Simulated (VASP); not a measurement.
# Ta2O5 (C2) in VASP: a series of runs

Ta2O5 is run at these levels: r2SCAN; tasks: single point.

All numbers are computed with VASP 6.6.1; they aren't measurements. Logs are shortened: lines on timing, memory, paths and dates and some standing lists are left out, and cuts for length are marked.

## Step 1: The cell of the first run

The structure is monoclinic, space group C2 (No. 5). Conventional cell: a = 6.209 Å, b = 5.283 Å, c = 5.675 Å, α = 90.00°, β = 119.69°, γ = 90.00°. Within 2.5 Å of Ta (site symmetry 1) lie 7 O at 1.85 to 2.42 Å. O (site symmetry 1) has 3 Ta at 1.97 to 2.42 Å and 5 O at 2.29 to 2.55 Å within 2.6 Å. O (site symmetry 1) has 2 Ta at 1.85 to 2.00 Å and 4 O at 2.43 to 2.54 Å within 2.6 Å. O (site symmetry 2) has 4 Ta at 2.17 to 2.40 Å and 6 O at 2.37 to 2.55 Å within 2.9 Å.

## Step 2: Single point, r2SCAN (strain +0.030 along x and y, -0.030 along z)

Input file POSCAR:

```
Ta2O5
1.0
    3.1044834020     -2.6415892075      0.0078131216
    3.1044834020      2.6415892075      0.0078131216
   -2.8228320341      0.0000000000      4.9226720239
Ta O
2 5
Direct
    0.2283136835      0.1530344410      0.2937755656
    0.8469655590      0.7716863165      0.7062244344
    0.6330858335      0.2167974832      0.6478207565
    0.2364297572      0.1138242488      0.9596519125
    0.2768258988      0.7231741012      0.5000000000
    0.8861757512      0.7635702428      0.0403480875
    0.7832025168      0.3669141665      0.3521792435
```

Input file INCAR.step1:

```
SYSTEM = Ta2O5
  ALGO = Normal
  EDIFF = 1E-4
  ENCUT = 520
  GGA = PE
  ISMEAR = 0
  LASPH = .TRUE.
  LCHARG = .FALSE.
  LREAL = .FALSE.
  LWAVE = .TRUE.
  NBANDS = 35
  NELM = 60
  PREC = Accurate
  SIGMA = 0.05
```

Input file INCAR.step2:

```
SYSTEM = Ta2O5
  ALGO = Normal
  EDIFF = 1E-7
  ENCUT = 520
  ISIF = 2
  ISMEAR = 0
  ISTART = 1
  LASPH = .TRUE.
  LCHARG = .FALSE.
  LMIXTAU = .TRUE.
  LREAL = .FALSE.
  LWAVE = .FALSE.
  METAGGA = R2SCAN
  NBANDS = 35
  NELM = 60
  PREC = Accurate
  SIGMA = 0.05
```

Input file KPOINTS:

```
k-points
0
G
  6 6 6
  0 0 0
```

Potentials or basis: VASP PAW PBE potentials, release 64 (Ta_pv, O).

On the command line:

```bash
cat potpaw_PBE.64/Ta_pv/POTCAR potpaw_PBE.64/O/POTCAR > POTCAR
cp INCAR.step1 INCAR
mpirun -np 1 vasp_std > vasp.out
cp INCAR.step2 INCAR
mpirun -np 1 vasp_std > vasp.out
```

OUTCAR:

```text
SYSTEM = Ta2O5
   EDIFF = 1E-7
   ENCUT = 520
   ISIF = 2
   ISMEAR = 0
   ISTART = 1
   LASPH = .TRUE.
   LREAL = .FALSE.
   METAGGA = R2SCAN
   NELM = 60
   PREC = Accurate

 ion  position               nearest neighbor table
   1  0.228  0.153  0.294-   4 1.85   7 1.97   6 2.00   3 2.02   5 2.17   5 2.40   7 2.42   2 2.98
                             2 3.36   2 3.36   2 3.37
   2  0.847  0.772  0.706-   6 1.85   3 1.97   4 2.00   7 2.02   5 2.17   5 2.40   3 2.42   1 2.98
                             1 3.36   1 3.36   1 3.37
   3  0.633  0.217  0.648-   2 1.97   1 2.02   2 2.42
   4  0.236  0.114  0.960-   1 1.85   2 2.00
   5  0.277  0.723  0.500-   2 2.17   1 2.17   2 2.40   1 2.40
   6  0.886  0.764  0.040-   2 1.85   1 2.00
   7  0.783  0.367  0.352-   1 1.97   2 2.02   1 2.42

  LATTYP: Found a base centered monoclinic cell.
 ALAT       =     6.2089864674
 B/A-ratio  =     0.8508922419
 C/A-ratio  =     0.9139333164
 COS(beta)  =    -0.4952656290

  Lattice vectors:

 A1 = (   3.1044834020,  -2.6415892075,   0.0078131216)
 A2 = (   3.1044834020,   2.6415892075,   0.0078131216)
 A3 = (  -2.8228320341,   0.0000000000,   4.9226720239)

Analysis of symmetry for initial positions (statically):
=====================================================================
 Subroutine PRICEL returns:
 Original cell was already a primitive cell.

 Routine SETGRP: Setting up the symmetry group for a
 base centered monoclinic supercell.

 Subroutine GETGRP returns: Found  2 space group operations
 (whereof  2 operations were pure point group operations)
 out of a pool of  4 trial point group operations.

The static configuration has the point symmetry C_2 .

Analysis of symmetry for dynamics (positions and initial velocities):
=====================================================================
 Subroutine PRICEL returns:
 Original cell was already a primitive cell.

 Routine SETGRP: Setting up the symmetry group for a
 base centered monoclinic supercell.

 Subroutine GETGRP returns: Found  2 space group operations
 (whereof  2 operations were pure point group operations)
 out of a pool of  4 trial point group operations.

The dynamic configuration has the point symmetry C_2 .

 Subroutine INISYM returns: Found  2 space group operations
 (whereof  2 operations are pure point group operations),
 and found     1 'primitive' translations

----------------------------------------------------------------------------------------

                                     Primitive cell

  volume of cell :      80.8559

  direct lattice vectors                    reciprocal lattice vectors
     3.104483402 -2.641589208  0.007813122     0.160825293 -0.189279998  0.092222839
     3.104483402  2.641589208  0.007813122     0.160825293  0.189279998  0.092222839
    -2.822832034  0.000000000  4.922672024    -0.000510514  0.000000000  0.202848961

  length of vectors
     4.076257080  4.076257080  5.674599594     0.264946682  0.264946682  0.202849603

  position of ions in fractional coordinates (direct lattice)
     0.228313683  0.153034441  0.293775566
     0.846965559  0.771686317  0.706224434
     0.633085833  0.216797483  0.647820757
     0.236429757  0.113824249  0.959651912
     0.276825899  0.723174101  0.500000000
     0.886175751  0.763570243  0.040348087
     0.783202517  0.366914167  0.352179243

  ion indices of the primitive-cell ions
   primitive index   ion index
                 1           1
                 2           2
                 3           3
                 4           4
                 5           5
                 6           6
                 7           7

----------------------------------------------------------------------------------------

 KPOINTS: k-points

Automatic generation of k-mesh.
 Grid dimensions read from file:
 generate k-points for:    6    6    6

 Generating k-lattice:

  Cartesian coordinates                     Fractional coordinates (reciprocal lattice)
     0.026804215 -0.031546666  0.015370473     0.166666667  0.000000000  0.000000000
     0.026804215  0.031546666  0.015370473     0.000000000  0.166666667  0.000000000
    -0.000085086  0.000000000  0.033808160     0.000000000  0.000000000  0.166666667

  Length of vectors
     0.044157780  0.044157780  0.033808267

  Shift w.r.t. Gamma in fractional coordinates (k-lattice)
     0.000000000  0.000000000  0.000000000

 Subroutine IBZKPT returns following result:
 ===========================================

 Found     68 irreducible k-points:

 Following reciprocal coordinates:
            Coordinates               Weight
  0.000000  0.000000  0.000000      1.000000
  0.166667  0.000000 -0.000000      4.000000
  0.333333  0.000000 -0.000000      4.000000
  0.500000  0.000000 -0.000000      2.000000
  0.166667  0.166667 -0.000000      2.000000
  0.333333  0.166667 -0.000000      4.000000
[... 16 lines left out ...]
 -0.333333  0.166667  0.166667      4.000000
 -0.166667  0.166667  0.166667      4.000000
 [... further k-points ...]
   k-points           NKPTS =     68   k-points in BZ     NKDIM =     68   number of bands    NBANDS=     35
   number of dos      NEDOS =    301   number of ions     NIONS =      7
   total plane-waves  NPLWV =  37800
   dimension x,y,z NGX =    30 NGY =   30 NGZ =   42
   dimension x,y,z NGXF=    60 NGYF=   60 NGZF=   84
   ions per type =               2   5
   NGX,Y,Z   is equivalent  to a cutoff of  12.24, 12.24, 12.30 a.u.
   NGXF,Y,Z  is equivalent  to a cutoff of  24.47, 24.47, 24.61 a.u.
 SYSTEM =  Ta2O5
   PREC   = accura    normal or accurate (medium, high low for compatibility)
   ISTART =      1    job   : 0-new  1-cont  2-samecut
   ICHARG =      0    charge: 1-file 2-atom 10-const
   ISPIN  =      1    spin polarized calculation?
   LNONCOLLINEAR =      F non collinear calculations
   LSORBIT =      F    spin-orbit coupling
   LASPH  =      T    aspherical Exc in radial PAW
   ENCUT  =  520.0 eV  38.22 Ry    6.18 a.u.   7.58  7.58 10.55*2*pi/ulx,y,z
   NELM   =     60;   NELMIN=  2; NELMDL=  0     # of ELM steps
   EDIFF  = 0.1E-06   stopping-criterion for ELM
   LREAL  =      F    real-space projection
   EDIFFG = 0.1E-05   stopping-criterion for IOM
   NSW    =      0    number of steps for IOM
   IBRION =     -1    ionic relax: 0-MD 1-quasi-New 2-CG
   NFREE  =      0    steps in history (QN), initial steepest desc. (CG)
   ISIF   =      2    stress and relaxation
   ISYM   =      2    0-nonsym 1-usesym 2-fastsym
   POTIM  = 0.5000    time-step for ionic-motion
   TEBEG  =    0.0;   TEEND  =   0.0 temperature during run
   PSTRESS=    0.0 pullay stress
   NELECT =      52.0000    total number of electrons
   NUPDOWN=      -1.0000    fix difference up-down
   EMIN   =  10.00;   EMAX   =-10.00  energy-range for DOS
   EFERMI =   0.00;   METHOD = LEGACY
   ISMEAR =     0;   SIGMA  =   0.05  broadening in eV -4-tet -1-fermi 0-gaus
   EFERMI_NEDOS =   21; number of points for ismear=-14 and -15
   IALGO  =     38    algorithm
   IMIX   =      4    mixing-type and parameters
     AMIX     =   0.40;   BMIX     =  1.00
     AMIX_MAG =   1.60;   BMIX_MAG =  1.00
  volume/ion in A,a.u.               =      11.55        77.95
  Fermi-wavevector in a.u.,A,eV,Ry     =   1.413097  2.670366 27.168704  1.996843
  Thomas-Fermi vector in A             =   2.534778
   LORBIT       =      0    0 simple, 1 ext, 2 COOP (PROOUT), +10 PAW based schemes
   METAGGA = R2SCAN    functional components
   LHFCALC =     F    Hartree Fock is set to
   AEXX    =    0.0000 exact exchange contribution
   IVDW    =     0    specifies the selected vdW correction
   LEPSILON=     F    determine dielectric tensor
   LRPA    =     F    only Hartree local field effects (RPA)
 non-spin polarized calculation
 Gauss-broadening in eV      SIGMA  =   0.05
  energy-cutoff  :      520.00
  volume of cell :       80.86
 maximum number of plane-waves:      2196
   NGX = 15   NGY = 15   NGZ = 21

 number of electron      52.0000005 magnetization

 Free energy of the ion-electron system (eV)
  ---------------------------------------------------
  ext. energy  EPLUGINS =         0.00000000
  ---------------------------------------------------
  free energy    TOTEN  =      -145.52958871 eV

  energy without entropy =     -145.52958871  energy(sigma->0) =     -145.52958871

 E-fermi :   3.0128     XC(G=0): -11.9259

 val. band max:        2.6800965207   @ k =   0.0000   0.0000   0.0000
 cond. band min:       5.4523043124   @ k =   0.5000   0.0000  -0.0000
 fundamental gap:      2.7722077918
 Fermi energy:         3.0128410981

 k-point     1 :       0.0000    0.0000    0.0000
  band No.  band energies     occupation
      1     -33.6607      2.00000
      2     -33.3749      2.00000
      3     -33.2893      2.00000
      4     -33.2431      2.00000
      5     -33.1922      2.00000
      6     -33.0317      2.00000
[... 27 lines left out ...]
     34       9.7387      0.00000
     35      10.2935      0.00000

 k-point     2 :       0.1667    0.0000   -0.0000
  band No.  band energies     occupation
      1     -33.6456      2.00000
      2     -33.3797      2.00000
      3     -33.2936      2.00000
      4     -33.2532      2.00000
      5     -33.1878      2.00000
      6     -33.0500      2.00000
[... 27 lines left out ...]
     34       9.6449      0.00000
     35      10.1473      0.00000

 k-point     3 :       0.3333    0.0000   -0.0000
  band No.  band energies     occupation
      1     -33.6130      2.00000
      2     -33.3814      2.00000
      3     -33.3082      2.00000
      4     -33.2795      2.00000
      5     -33.1747      2.00000
      6     -33.0890      2.00000
[... 27 lines left out ...]
     34       9.5409      0.00000
     35      10.2062      0.00000

 k-point     4 :       0.5000    0.0000   -0.0000
  band No.  band energies     occupation
      1     -33.5955      2.00000
      2     -33.3743      2.00000
      3     -33.3160      2.00000
      4     -33.3022      2.00000
      5     -33.1638      2.00000
      6     -33.1118      2.00000
[... 27 lines left out ...]
     34       9.5026      0.00000
     35      10.3335      0.00000

 k-point     5 :       0.1667    0.1667   -0.0000
  band No.  band energies     occupation
      1     -33.6156      2.00000
      2     -33.3951      2.00000
      3     -33.3099      2.00000
      4     -33.2423      2.00000
      5     -33.1645      2.00000
      6     -33.1014      2.00000
[... 638 lines left out ...]
 k-point    22 :       0.5000    0.1667    0.1667
  band No.  band energies     occupation
      1     -33.6056      2.00000
      2     -33.3860      2.00000
      3     -33.3586      2.00000
      4     -33.2628      2.00000
      5     -33.2133      2.00000
      6     -33.0498      2.00000
[... 27 lines left out ...]
     34       9.6770      0.00000
     35       9.9699      0.00000

 k-point    23 :      -0.3333    0.1667    0.1667
  band No.  band energies     occupation
      1     -33.6348      2.00000
      2     -33.3915      2.00000
      3     -33.3165      2.00000
      4     -33.2653      2.00000
      5     -33.2183      2.00000
      6     -33.0319      2.00000
[... 27 lines left out ...]
     34       9.6722      0.00000
     35      10.1029      0.00000

 k-point    24 :      -0.1667    0.1667    0.1667
  band No.  band energies     occupation
      1     -33.6320      2.00000
      2     -33.3839      2.00000
      3     -33.2961      2.00000
      4     -33.2707      2.00000
      5     -33.1958      2.00000
      6     -33.0492      2.00000
[... 27 lines left out ...]
     34       9.6453      0.00000
     35      10.2383      0.00000

 [... further k-points ...]
[... 5 lines left out ...]
  --------------------------------------------------------------------------------------
  -------------------------------------------------------------------------------------
  Total       -2.9545089     -3.9130784      5.3220640      0.0000000      0.0000000     -0.7128269
  in kB      -58.5442237    -77.5384827    105.4578337      0.0000000      0.0000000    -14.1248169
  external PRESSURE =     -10.2082909 kB  Pullay stress =       0.0000000 kB

 VOLUME and BASIS-vectors are now :
 -----------------------------------------------------------------------------
  energy-cutoff  :      520.00
  volume of cell :       80.86
      direct lattice vectors                 reciprocal lattice vectors
     3.104483402 -2.641589208  0.007813122     0.160825293 -0.189279998  0.092222839
     3.104483402  2.641589208  0.007813122     0.160825293  0.189279998  0.092222839
    -2.822832034  0.000000000  4.922672024    -0.000510514  0.000000000  0.202848961

 POSITION                                       TOTAL-FORCE (eV/Angst)
 -----------------------------------------------------------------------------------
      0.35461     -0.19886      1.44914        -0.301195      1.005720      1.812816
      3.03152     -0.19886      3.48916         0.301195      1.005720     -1.812816
      0.80976     -1.09966      3.19565        -0.625242     -0.693431      0.032515
     -1.62158     -0.32387      4.72679        -0.166790      0.034938     -0.433445
      1.69307      1.17907      2.46915         0.000000     -0.694455     -0.000000
      5.00771     -0.32387      0.21151         0.166790      0.034938      0.433445
      2.57638     -1.09966      1.74265         0.625242     -0.693431     -0.032515
 -----------------------------------------------------------------------------------
    total drift:                               -0.000000     -0.000517      0.000000

  FREE ENERGIE OF THE ION-ELECTRON SYSTEM (eV)
  ---------------------------------------------------
  free  energy   TOTEN  =      -145.5295887137 eV

  energy  without entropy=     -145.5295887137  energy(sigma->0) =     -145.52958871
```

Wall time 18 min (1 thread of Intel Xeon Platinum 8488C (Sapphire Rapids), shared host); peak memory 0.29 GiB.

Results:

```
Free energy            : -145.5296 eV
Pressure               : -1.0 GPa
Largest force          : 2.095 eV/Å
Band gap on the k mesh : 2.77 eV (least direct gap 3.16 eV)
```

Forces in eV/Å, atoms in the order of the input:
```
Ta  -0.301  1.006  1.813
Ta   0.301  1.006 -1.813
O   -0.625 -0.693  0.033
O   -0.167  0.035 -0.433
O    0.000 -0.694  0.000
O    0.167  0.035  0.433
O    0.625 -0.693 -0.033
```

Stress tensor (GPa, compression positive):
```
-5.85  0.00 -1.41
 0.00 -7.75  0.00
-1.41  0.00 10.55
```

Levels at points of the mesh, in eV from the valence-band top:
```tsv
k point	band 23	band 24	band 25	band 26	band 27	band 28	band 29	band 30
(0.00, 0.00, 0.00)	-1.92	-1.66	-1.13	0.00	3.77	3.97	4.49	4.51
(0.50, 0.00, 0.00)	-1.96	-0.97	-0.77	-0.74	2.77	4.01	4.41	4.98
(0.50, 0.50, 0.00)	-1.45	-1.37	-0.88	-0.22	3.20	3.35	4.05	5.21
(0.00, 0.00, 0.50)	-1.81	-1.42	-1.09	-0.79	4.16	4.28	4.59	4.75
(0.50, 0.00, 0.50)	-1.73	-1.49	-1.09	-0.69	3.55	4.05	4.35	5.02
(0.50, 0.50, 0.50)	-1.79	-1.53	-0.65	-0.42	3.29	3.52	3.85	4.62
```

Caveat: the cell differs from its parent crystal (strain +0.030 along x and y, -0.030 along z); the stress differs along the axes, from -8 to 11 GPa; the PAW data sets were made with another functional, which shifts forces and pressure a little; spin-orbit coupling is left out, which moves the levels of the heavy elements.

(Continued in part 2 of 2.)
